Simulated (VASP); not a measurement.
# Bi2Pd (Froodite) (C2/m) in VASP: notebook

Runs on Bi2Pd (Froodite). Level: PBE. Tasks: single point.

Everything below comes from runs of VASP 6.6.1. Logs are shortened: lines on timing, memory, paths and dates and some standing lists are left out, and cuts for length are marked.

### 1 The structure

Symmetry: C2/m, No. 12, monoclinic system. Conventional cell: a = 12.740 Å, b = 4.250 Å, c = 5.665 Å, α = 90.00°, β = 102.58°, γ = 90.00°. Around Bi (site symmetry m) lie 3 Pd at 2.84 to 2.95 Å. Around Bi (site symmetry m) lie 4 Pd at 2.77 to 3.15 Å. Pd (site symmetry m) is surrounded by 7 Bi at 2.77 to 3.15 Å and 2 Pd at 2.92 Å.

### 2 Single point, PBE

Input file INCAR:

```
  PREC = Accurate
  ENCUT = 520
  EDIFF = 1E-6
  ISMEAR = 0
  SIGMA = 0.011
  LREAL = F
  LASPH = T
  NELM = 100
  ALGO = Normal
  ISIF = 2
  LWAVE = F
  LCHARG = F
  GGA = PE
```

Input file KPOINTS:

```
regular mesh
0
Gamma
  7 7 5
```

Input file POSCAR:

```
Bi2Pd
1.0
    6.3700000000     -2.1250000000      0.0000000000
    6.3700000000      2.1250000000      0.0000000000
   -1.2338515528      0.0000000000      5.5289994887
Bi Pd
4 2
Direct
    0.4240000000      0.4240000000      0.2040000000
    0.5760000000      0.5760000000      0.7960000000
    0.8440000000      0.8440000000      0.6790000000
    0.1560000000      0.1560000000      0.3210000000
    0.7740000000      0.7740000000      0.1800000000
    0.2260000000      0.2260000000      0.8200000000
```

Potentials or basis: VASP PAW PBE potentials, release 64 (Bi_d, Pd).

On the command line:

```bash
> cat potpaw_PBE.64/Bi_d/POTCAR potpaw_PBE.64/Pd/POTCAR > POTCAR
> mpirun -np 1 vasp_std > vasp.out
```

OUTCAR:

```text
PREC = Accurate
   ENCUT = 520
   EDIFF = 1E-6
   ISMEAR = 0
   LREAL = F
   LASPH = T
   NELM = 100
   ISIF = 2
   GGA = PE

 ion  position               nearest neighbor table
   1  0.424  0.424  0.204-   5 2.84   5 2.84   6 2.95   2 3.32   2 3.49   4 3.58   4 3.58   3 3.62
                             3 3.62   4 3.62   3 3.74   3 3.74
   2  0.576  0.576  0.796-   6 2.84   6 2.84   5 2.95   1 3.32   1 3.49   3 3.58   3 3.58   4 3.62
                             4 3.62   3 3.62   4 3.74   4 3.74
   3  0.844  0.844  0.679-   5 2.77   6 2.82   6 2.82   5 3.15   4 3.50   4 3.50   2 3.58   2 3.58
                             1 3.62   1 3.62   2 3.62   1 3.74   1 3.74
   4  0.156  0.156  0.321-   6 2.77   5 2.82   5 2.82   6 3.15   3 3.50   3 3.50   1 3.58   1 3.58
                             2 3.62   2 3.62   1 3.62   2 3.74   2 3.74
   5  0.774  0.774  0.180-   3 2.77   4 2.82   4 2.82   1 2.84   1 2.84   6 2.92   6 2.92   2 2.95
                             3 3.15
   6  0.226  0.226  0.820-   4 2.77   3 2.82   3 2.82   2 2.84   2 2.84   5 2.92   5 2.92   1 2.95
                             4 3.15

  LATTYP: Found a base centered monoclinic cell.
 ALAT       =    12.7400000000
 B/A-ratio  =     0.3335949765
 C/A-ratio  =     0.4446624804
 COS(beta)  =    -0.2178025689

  Lattice vectors:

 A1 = (   6.3700000000,  -2.1250000000,   0.0000000000)
 A2 = (   6.3700000000,   2.1250000000,   0.0000000000)
 A3 = (  -1.2338515528,   0.0000000000,   5.5289994887)

Analysis of symmetry for initial positions (statically):
=====================================================================
 Subroutine PRICEL returns:
 Original cell was already a primitive cell.

 Routine SETGRP: Setting up the symmetry group for a
 base centered monoclinic supercell.

 Subroutine GETGRP returns: Found  4 space group operations
 (whereof  4 operations were pure point group operations)
 out of a pool of  4 trial point group operations.

The static configuration has the point symmetry C_2h.

Analysis of symmetry for dynamics (positions and initial velocities):
=====================================================================
 Subroutine PRICEL returns:
 Original cell was already a primitive cell.

 Routine SETGRP: Setting up the symmetry group for a
 base centered monoclinic supercell.

 Subroutine GETGRP returns: Found  4 space group operations
 (whereof  4 operations were pure point group operations)
 out of a pool of  4 trial point group operations.

The dynamic configuration has the point symmetry C_2h.

 Subroutine INISYM returns: Found  4 space group operations
 (whereof  4 operations are pure point group operations),
 and found     1 'primitive' translations

----------------------------------------------------------------------------------------

                                     Primitive cell

  volume of cell :     149.6838

  direct lattice vectors                    reciprocal lattice vectors
     6.370000000 -2.125000000  0.000000000     0.078492936 -0.235294118  0.017516484
     6.370000000  2.125000000  0.000000000     0.078492936  0.235294118  0.017516484
    -1.233851553  0.000000000  5.528999489     0.000000000  0.000000000  0.180864549

  length of vectors
     6.715096798  6.715096798  5.665000000     0.248658983  0.248658983  0.180864549

  position of ions in fractional coordinates (direct lattice)
     0.424000000  0.424000000  0.204000000
     0.576000000  0.576000000  0.796000000
     0.844000000  0.844000000  0.679000000
     0.156000000  0.156000000  0.321000000
     0.774000000  0.774000000  0.180000000
     0.226000000  0.226000000  0.820000000

  ion indices of the primitive-cell ions
   primitive index   ion index
                 1           1
                 2           2
                 3           3
                 4           4
                 5           5
                 6           6

----------------------------------------------------------------------------------------

 KPOINTS: regular mesh

Automatic generation of k-mesh.
 Grid dimensions read from file:
 generate k-points for:    7    7    5

 Generating k-lattice:

  Cartesian coordinates                     Fractional coordinates (reciprocal lattice)
     0.011213277 -0.033613445  0.002502355     0.142857143 -0.000000000  0.000000000
     0.011213277  0.033613445  0.002502355    -0.000000000  0.142857143  0.000000000
     0.000000000  0.000000000  0.036172910     0.000000000  0.000000000  0.200000000

  Length of vectors
     0.035522712  0.035522712  0.036172910

  Shift w.r.t. Gamma in fractional coordinates (k-lattice)
     0.000000000  0.000000000  0.000000000

 Subroutine IBZKPT returns following result:
 ===========================================

 Found     72 irreducible k-points:

 Following reciprocal coordinates:
            Coordinates               Weight
  0.000000  0.000000  0.000000      1.000000
  0.142857  0.000000  0.000000      4.000000
  0.285714  0.000000  0.000000      4.000000
  0.428571  0.000000  0.000000      4.000000
  0.142857  0.142857  0.000000      2.000000
  0.285714  0.142857  0.000000      4.000000
[... 16 lines left out ...]
 -0.142857 -0.000000  0.200000      4.000000
  0.142857  0.142857  0.200000      2.000000
 [... further k-points ...]
   k-points           NKPTS =     72   k-points in BZ     NKDIM =     72   number of bands    NBANDS=     48
   number of dos      NEDOS =    301   number of ions     NIONS =      6
   total plane-waves  NPLWV = 105000
   dimension x,y,z NGX =    50 NGY =   50 NGZ =   42
   dimension x,y,z NGXF=   100 NGYF=  100 NGZF=   84
   ions per type =               4   2
   NGX,Y,Z   is equivalent  to a cutoff of  12.38, 12.38, 12.33 a.u.
   NGXF,Y,Z  is equivalent  to a cutoff of  24.76, 24.76, 24.65 a.u.
 SYSTEM =  unknown system
   PREC   = accura    normal or accurate (medium, high low for compatibility)
   ISTART =      0    job   : 0-new  1-cont  2-samecut
   ICHARG =      2    charge: 1-file 2-atom 10-const
   ISPIN  =      1    spin polarized calculation?
   LNONCOLLINEAR =      F non collinear calculations
   LSORBIT =      F    spin-orbit coupling
   LASPH  =      T    aspherical Exc in radial PAW
   ENCUT  =  520.0 eV  38.22 Ry    6.18 a.u.  12.49 12.49 10.53*2*pi/ulx,y,z
   NELM   =    100;   NELMIN=  2; NELMDL= -5     # of ELM steps
   EDIFF  = 0.1E-05   stopping-criterion for ELM
   LREAL  =      F    real-space projection
   EDIFFG = 0.1E-04   stopping-criterion for IOM
   NSW    =      0    number of steps for IOM
   IBRION =     -1    ionic relax: 0-MD 1-quasi-New 2-CG
   NFREE  =      0    steps in history (QN), initial steepest desc. (CG)
   ISIF   =      2    stress and relaxation
   ISYM   =      2    0-nonsym 1-usesym 2-fastsym
   POTIM  = 0.5000    time-step for ionic-motion
   TEBEG  =    0.0;   TEEND  =   0.0 temperature during run
   PSTRESS=    0.0 pullay stress
   NELECT =      80.0000    total number of electrons
   NUPDOWN=      -1.0000    fix difference up-down
   EMIN   =  10.00;   EMAX   =-10.00  energy-range for DOS
   EFERMI =   0.00;   METHOD = LEGACY
   ISMEAR =     0;   SIGMA  =   0.01  broadening in eV -4-tet -1-fermi 0-gaus
   EFERMI_NEDOS =   21; number of points for ismear=-14 and -15
   IALGO  =     38    algorithm
   IMIX   =      4    mixing-type and parameters
     AMIX     =   0.40;   BMIX     =  1.00
     AMIX_MAG =   1.60;   BMIX_MAG =  1.00
  volume/ion in A,a.u.               =      24.95       168.35
  Fermi-wavevector in a.u.,A,eV,Ry     =   1.328556  2.510607 24.015112  1.765061
  Thomas-Fermi vector in A             =   2.457785
   LORBIT       =      0    0 simple, 1 ext, 2 COOP (PROOUT), +10 PAW based schemes
   GGA     = PE    functional components
   LHFCALC =     F    Hartree Fock is set to
   AEXX    =    0.0000 exact exchange contribution
   IVDW    =     0    specifies the selected vdW correction
   LEPSILON=     F    determine dielectric tensor
   LRPA    =     F    only Hartree local field effects (RPA)
 non-spin polarized calculation
 Gauss-broadening in eV      SIGMA  =   0.01
  energy-cutoff  :      520.00
  volume of cell :      149.68
 maximum number of plane-waves:      4051
 NGX is ok and might be reduce to    50
   NGX = 25   NGY = 25   NGZ = 21

 number of electron      80.0000004 magnetization

 Free energy of the ion-electron system (eV)
  ---------------------------------------------------
  ext. energy  EPLUGINS =         0.00000000
  ---------------------------------------------------
  free energy    TOTEN  =       -27.27514899 eV

  energy without entropy =      -27.27482820  energy(sigma->0) =      -27.27498859

 E-fermi :   8.6517     XC(G=0): -10.9221

 val. band max:        8.6514304787   @ k =  -0.1429  -0.1429   0.4000
 cond. band min:       8.6536425444   @ k =   0.4286   0.0000   0.4000
 fundamental gap:      0.0022120657
 Fermi energy:         8.6516677241

 k-point     1 :       0.0000    0.0000    0.0000
  band No.  band energies     occupation
      1     -14.3081      2.00000
      2     -14.2808      2.00000
      3     -14.2737      2.00000
      4     -14.2655      2.00000
      5     -14.2646      2.00000
      6     -14.2535      2.00000
[... 40 lines left out ...]
     47      12.8030      0.00000
     48      13.1694      0.00000

 k-point     2 :       0.1429    0.0000    0.0000
  band No.  band energies     occupation
      1     -14.3081      2.00000
      2     -14.2792      2.00000
      3     -14.2746      2.00000
      4     -14.2675      2.00000
      5     -14.2649      2.00000
      6     -14.2558      2.00000
[... 40 lines left out ...]
     47      13.1974      0.00000
     48      13.7852      0.00000

 k-point     3 :       0.2857    0.0000    0.0000
  band No.  band energies     occupation
      1     -14.3057      2.00000
      2     -14.2845      2.00000
      3     -14.2770      2.00000
      4     -14.2715      2.00000
      5     -14.2590      2.00000
      6     -14.2538      2.00000
[... 1060 lines left out ...]
     47      13.2422      0.00000
     48      13.8223      0.00000

 k-point    24 :       0.1429    0.1429    0.2000
  band No.  band energies     occupation
      1     -14.3084      2.00000
      2     -14.2850      2.00000
      3     -14.2724      2.00000
      4     -14.2643      2.00000
      5     -14.2612      2.00000
      6     -14.2495      2.00000
[... 40 lines left out ...]
     47      12.7834      0.00000
     48      13.6083      0.00000

 [... further k-points ...]

------------------------ aborting loop because EDIFF is reached ----------------------------------------

  FORCE on cell =-STRESS in cart. coord.  units (eV):
  Direction    XX          YY          ZZ          XY          YZ          ZX
  --------------------------------------------------------------------------------------
  -------------------------------------------------------------------------------------
  Total        3.7250967      3.6538784      4.1816056      0.0000000      0.0000000     -0.2485772
  in kB       39.8724770     39.1101749     44.7588314      0.0000000      0.0000000     -2.6607065
  external PRESSURE =      41.2471611 kB  Pullay stress =       0.0000000 kB

 VOLUME and BASIS-vectors are now :
 -----------------------------------------------------------------------------
  energy-cutoff  :      520.00
  volume of cell :      149.68
      direct lattice vectors                 reciprocal lattice vectors
     6.370000000 -2.125000000  0.000000000     0.078492936 -0.235294118  0.017516484
     6.370000000  2.125000000  0.000000000     0.078492936  0.235294118  0.017516484
    -1.233851553  0.000000000  5.528999489     0.000000000  0.000000000  0.180864549

 POSITION                                       TOTAL-FORCE (eV/Angst)
 -----------------------------------------------------------------------------------
      5.15005      0.00000      1.12792         0.222036      0.000000      0.097432
      6.35609      0.00000      4.40108        -0.222036      0.000000     -0.097432
      9.91477      0.00000      3.75419         0.304948      0.000000      0.313964
      1.59137      0.00000      1.77481        -0.304948      0.000000     -0.313964
      9.63867      0.00000      0.99522         0.069461      0.000000     -0.485663
      1.86748      0.00000      4.53378        -0.069461      0.000000      0.485663
 -----------------------------------------------------------------------------------
    total drift:                                0.000000      0.000000     -0.000000

  FREE ENERGIE OF THE ION-ELECTRON SYSTEM (eV)
  ---------------------------------------------------
  free  energy   TOTEN  =       -27.2751489892 eV

  energy  without entropy=      -27.2748282002  energy(sigma->0) =      -27.27498859
```

It took 14 min on 1 thread of AMD EPYC 7R43 (Zen 3), shared host; peak memory 0.52 GiB.

What came out:

- Free energy: -27.2751 eV
- Pressure: 4.1 GPa
- Largest force: 0.491 eV/Å
- Band gap on the k mesh: none (metal or under the smearing width)

Forces in eV/Å, atoms in the order of the input:
```
Bi   0.222  0.000  0.097
Bi  -0.222  0.000 -0.097
Bi   0.305  0.000  0.314
Bi  -0.305  0.000 -0.314
Pd   0.069  0.000 -0.486
Pd  -0.069  0.000  0.486
```

Stress tensor (GPa, compression positive):
```
 3.99  0.00 -0.27
 0.00  3.91  0.00
-0.27  0.00  4.48
```

Levels at points of the mesh, in eV from the Fermi level:
| k point | band 37 | band 38 | band 39 | band 40 | band 41 | band 42 | band 43 | band 44 |
| --- | --- | --- | --- | --- | --- | --- | --- | --- |
| (0.00, 0.00, 0.00) | -1.86 | -1.27 | -0.12 | 0.35 | 0.35 | 2.51 | 2.53 | 2.77 |

Caveat: spin-orbit coupling is left out, which moves the levels of the heavy elements.

### 3 Single point, PBE

Input file INCAR:

```
PREC     = Accurate       # precision mode
ENCUT    = 520            # plane-wave cutoff, eV
EDIFF    = 1E-7           # SCF threshold, eV
ISMEAR   = 0              # smearing method
SIGMA    = 0.012          # smearing width, eV
LREAL    = F              # projectors in reciprocal space
LASPH    = T              # aspherical terms in the spheres
NELM     = 60             # most SCF steps
ALGO     = Normal         # electronic algorithm
ISIF     = 2              # what is computed and relaxed
LWAVE    = F              # write WAVECAR
LCHARG   = T              # write CHGCAR
GGA      = PE             # functional
LELF     = T              # ELF
LVHAR    = T            
NBANDS   = 49             # bands
```

Input file KPOINTS:

```
Automatic mesh
0
Gamma
  7 7 5
```

POSCAR is that of step 2.

Potentials or basis: VASP PAW PBE potentials, release 64 (Bi_d, Pd).

On the command line:

```bash
> cat potpaw_PBE.64/Bi_d/POTCAR potpaw_PBE.64/Pd/POTCAR > POTCAR
> mpirun -np 1 vasp_std > vasp.out
```

Run time: 5.8 min. Hardware: 1 thread of Intel Xeon 6975P-C (Granite Rapids), shared host; peak memory 0.59 GiB.

It converged, with:

```yaml
Free_energy: -27.2752 eV
Pressure: 4.1 GPa
Largest_force: 0.490 eV/Å
Band_gap_on_the_k_mesh: none (metal or under the smearing width)
```

Forces on the atoms (eV/Å):
```
Bi   0.222  0.000  0.097
Bi  -0.222  0.000 -0.097
Bi   0.306  0.000  0.314
Bi  -0.306  0.000 -0.314
Pd   0.070  0.000 -0.485
Pd  -0.070  0.000  0.485
```

Stress tensor (GPa, compression positive):
```
 3.98  0.00 -0.26
 0.00  3.91  0.00
-0.26  0.00  4.47
```

Levels at points of the mesh, in eV from the Fermi level:
| k point | band 37 | band 38 | band 39 | band 40 | band 41 | band 42 | band 43 | band 44 |
| --- | --- | --- | --- | --- | --- | --- | --- | --- |
| (0.00, 0.00, 0.00) | -1.86 | -1.27 | -0.12 | 0.35 | 0.35 | 2.51 | 2.53 | 2.77 |

Caveat: spin-orbit coupling is left out, which moves the levels of the heavy elements.

### 4 Single point, PBE

Input file INCAR:

```
  PREC = Accurate
  ENCUT = 520
  EDIFF = 1E-6
  ISMEAR = 0
  SIGMA = 0.011
  LREAL = False
  LASPH = True
  NELM = 80
  ALGO = Normal
  ISIF = 2
  LWAVE = False
  LCHARG = False
  GGA = PE
  NBANDS = 49
```

Input file KPOINTS:

```
regular mesh
0
Gamma
  7 7 5
```

POSCAR is that of step 3.

Potentials or basis: VASP PAW PBE potentials, release 64 (Bi_d, Pd).

On the command line:

```bash
> cat potpaw_PBE.64/Bi_d/POTCAR potpaw_PBE.64/Pd/POTCAR > POTCAR
> mpirun -np 1 vasp_std > vasp.out
```

OUTCAR:

```text
PREC = Accurate
   ENCUT = 520
   EDIFF = 1E-6
   ISMEAR = 0
   LREAL = False
   LASPH = True
   NELM = 80
   ISIF = 2
   GGA = PE

 ion  position               nearest neighbor table
   1  0.424  0.424  0.204-   5 2.84   5 2.84   6 2.95   2 3.32   2 3.49   4 3.58   4 3.58   3 3.62
                             3 3.62   4 3.62   3 3.74   3 3.74
   2  0.576  0.576  0.796-   6 2.84   6 2.84   5 2.95   1 3.32   1 3.49   3 3.58   3 3.58   4 3.62
                             4 3.62   3 3.62   4 3.74   4 3.74
   3  0.844  0.844  0.679-   5 2.77   6 2.82   6 2.82   5 3.15   4 3.50   4 3.50   2 3.58   2 3.58
                             1 3.62   1 3.62   2 3.62   1 3.74   1 3.74
[... 1466 lines left out ...]
  Total        3.7242257      3.6528157      4.1806845      0.0000000      0.0000000     -0.2485739
  in kB       39.8631550     39.0988000     44.7489724      0.0000000      0.0000000     -2.6606711
  external PRESSURE =      41.2369758 kB  Pullay stress =       0.0000000 kB

 VOLUME and BASIS-vectors are now :
 -----------------------------------------------------------------------------
  energy-cutoff  :      520.00
  volume of cell :      149.68
      direct lattice vectors                 reciprocal lattice vectors
     6.370000000 -2.125000000  0.000000000     0.078492936 -0.235294118  0.017516484
     6.370000000  2.125000000  0.000000000     0.078492936  0.235294118  0.017516484
    -1.233851553  0.000000000  5.528999489     0.000000000  0.000000000  0.180864549

 POSITION                                       TOTAL-FORCE (eV/Angst)
 -----------------------------------------------------------------------------------
      5.15005      0.00000      1.12792         0.222100      0.000000      0.097462
      6.35609      0.00000      4.40108        -0.222100      0.000000     -0.097462
      9.91477      0.00000      3.75419         0.305032      0.000000      0.313985
      1.59137      0.00000      1.77481        -0.305032      0.000000     -0.313985
      9.63867      0.00000      0.99522         0.069472      0.000000     -0.485576
      1.86748      0.00000      4.53378        -0.069472      0.000000      0.485576
 -----------------------------------------------------------------------------------
    total drift:                                0.000000      0.000000     -0.000000

  FREE ENERGIE OF THE ION-ELECTRON SYSTEM (eV)
  ---------------------------------------------------
  free  energy   TOTEN  =       -27.2751489967 eV

  energy  without entropy=      -27.2748282099  energy(sigma->0) =      -27.27498860
```

It took 6.8 min on 1 thread of AMD EPYC 9R45 (Zen 5), shared host; peak memory 0.55 GiB.

What came out:

| Item | Value |
| --- | --- |
| Free energy | -27.2751 eV |
| Pressure | 4.1 GPa |
| Largest force | 0.491 eV/Å |
| Band gap on the k mesh | none (metal or under the smearing width) |

Forces on the atoms (eV/Å):
```
Bi   0.222  0.000  0.097
Bi  -0.222  0.000 -0.097
Bi   0.305  0.000  0.314
Bi  -0.305  0.000 -0.314
Pd   0.069  0.000 -0.486
Pd  -0.069  0.000  0.486
```

Stress tensor (GPa, compression positive):
```
 3.99  0.00 -0.27
 0.00  3.91  0.00
-0.27  0.00  4.47
```

Levels at points of the mesh, in eV from the Fermi level:
```csv
k point,band 37,band 38,band 39,band 40,band 41,band 42,band 43,band 44
"(0.00, 0.00, 0.00)",-1.86,-1.27,-0.12,0.35,0.35,2.51,2.53,2.77
```

Caveat: spin-orbit coupling is left out, which moves the levels of the heavy elements.
